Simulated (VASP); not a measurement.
CeC2, 3 atoms in the cell. The structure is tetragonal, space group I4/mmm (No. 139). The conventional cell has a = 3.875 Å, b = 3.875 Å, c = 6.477 Å, α = 90.00°, β = 90.00°, γ = 90.00°. Around Ce (site symmetry 4/mmm) lie 10 C at 2.60 to 2.81 Å. C (site symmetry 4mm) has 1 C at 1.28 Å as nearest neighbours. 

```yaml
Program: VASP 6.6.1
Task: single point
Functional: PBE
Potentials_or_basis: VASP PAW PBE potentials, release 64 (Ce, C)
Cutoff: 520 eV
k_mesh: 10 × 10 × 10
Occupations: fermi-dirac, width 0.05 eV
Spin: collinear spin, ferromagnetic start
Starting_moments: "[1.0, 0.0, 0.0] μB"
Further_INCAR_settings: ALGO = Normal; EDIFF = 1e-07; NBANDS = 21
```

Potentials or basis: VASP PAW PBE potentials, release 64 (Ce, C).

Launch:

```bash
$ cat potpaw_PBE.64/Ce/POTCAR potpaw_PBE.64/C/POTCAR > POTCAR
$ mpirun -np 1 vasp_std > vasp.out
```

Hardware: 1 thread of AMD EPYC 7R43 64-Core Processor (Zen 3) (shared host).

Task: How long does it take, and how much memory?

Result: It took 13 min on 1 thread of AMD EPYC 7R43 64-Core Processor (Zen 3), with other jobs on the host, peak memory 0.29 GiB. Counts: scf iterations 29, k points 102.
